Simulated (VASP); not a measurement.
Set up this calculation in VASP 6.6.1, as the native input.

```yaml
Task: single point
Functional: PBE
Potentials_or_basis: VASP PAW PBE potentials, release 64 (Li_sv, Zn, Cl)
Cutoff: 520 eV
k_mesh: 5 × 5 × 5
Occupations: fermi-dirac, width 0.02 eV
Spin: no spin polarisation
Dipole_correction: no
Further_INCAR_settings: ALGO = Fast; EDIFF = 1e-07; NBANDS = 59
```

The structure of Li2ZnCl4 lies in POSCAR:

```
Li2ZnCl4
1.0
    0.0000000000      5.1729000000      5.1729000000
    5.1729000000      0.0000000000      5.1729000000
    5.1729000000      5.1729000000      0.0000000000
Li Zn Cl
4 2 8
Direct
    0.1250000000      0.1250000000      0.1250000000
    0.6250000000      0.1250000000      0.1250000000
    0.1250000000      0.1250000000      0.6250000000
    0.1250000000      0.6250000000      0.1250000000
    0.7500000000      0.7500000000      0.7500000000
    0.5000000000      0.5000000000      0.5000000000
    0.8785339308      0.8785339308      0.8785339308
    0.8856017925      0.3714660692      0.3714660692
    0.8785339308      0.8785339308      0.3643982075
    0.3714660692      0.8856017925      0.3714660692
    0.3643982075      0.8785339308      0.8785339308
    0.3714660692      0.3714660692      0.3714660692
    0.8785339308      0.3643982075      0.8785339308
    0.3714660692      0.3714660692      0.8856017925
```

One way to write it, as run:

INCAR

```
SYSTEM = Li2ZnCl4
  PREC = Accurate
  ENCUT = 520
  EDIFF = 1E-7
  ISMEAR = -1
  SIGMA = 0.02
  LREAL = .FALSE.
  LASPH = .TRUE.
  NELM = 100
  ALGO = Fast
  ISIF = 2
  LWAVE = .FALSE.
  LCHARG = .FALSE.
  GGA = PE
  NBANDS = 59
```

KPOINTS

```
Automatic mesh
0
G
  5 5 5
  0 0 0
```

Potentials or basis: VASP PAW PBE potentials, release 64 (Li_sv, Zn, Cl).

Command:

```console
$ cat potpaw_PBE.64/Li_sv/POTCAR potpaw_PBE.64/Zn/POTCAR potpaw_PBE.64/Cl/POTCAR > POTCAR
$ mpirun -np 1 vasp_std > vasp.out
```

Results of the run:

The largest force is 0.017 eV/Å and the band gap on the k mesh is 4.20 eV, direct.

Caveat: an odd mesh through Γ misses points on the zone boundary, where band edges often lie.

Wall time 12 min on 1 thread of Intel(R) Xeon(R) Platinum 8488C (Sapphire Rapids), with other jobs on the host, peak memory 0.46 GiB.
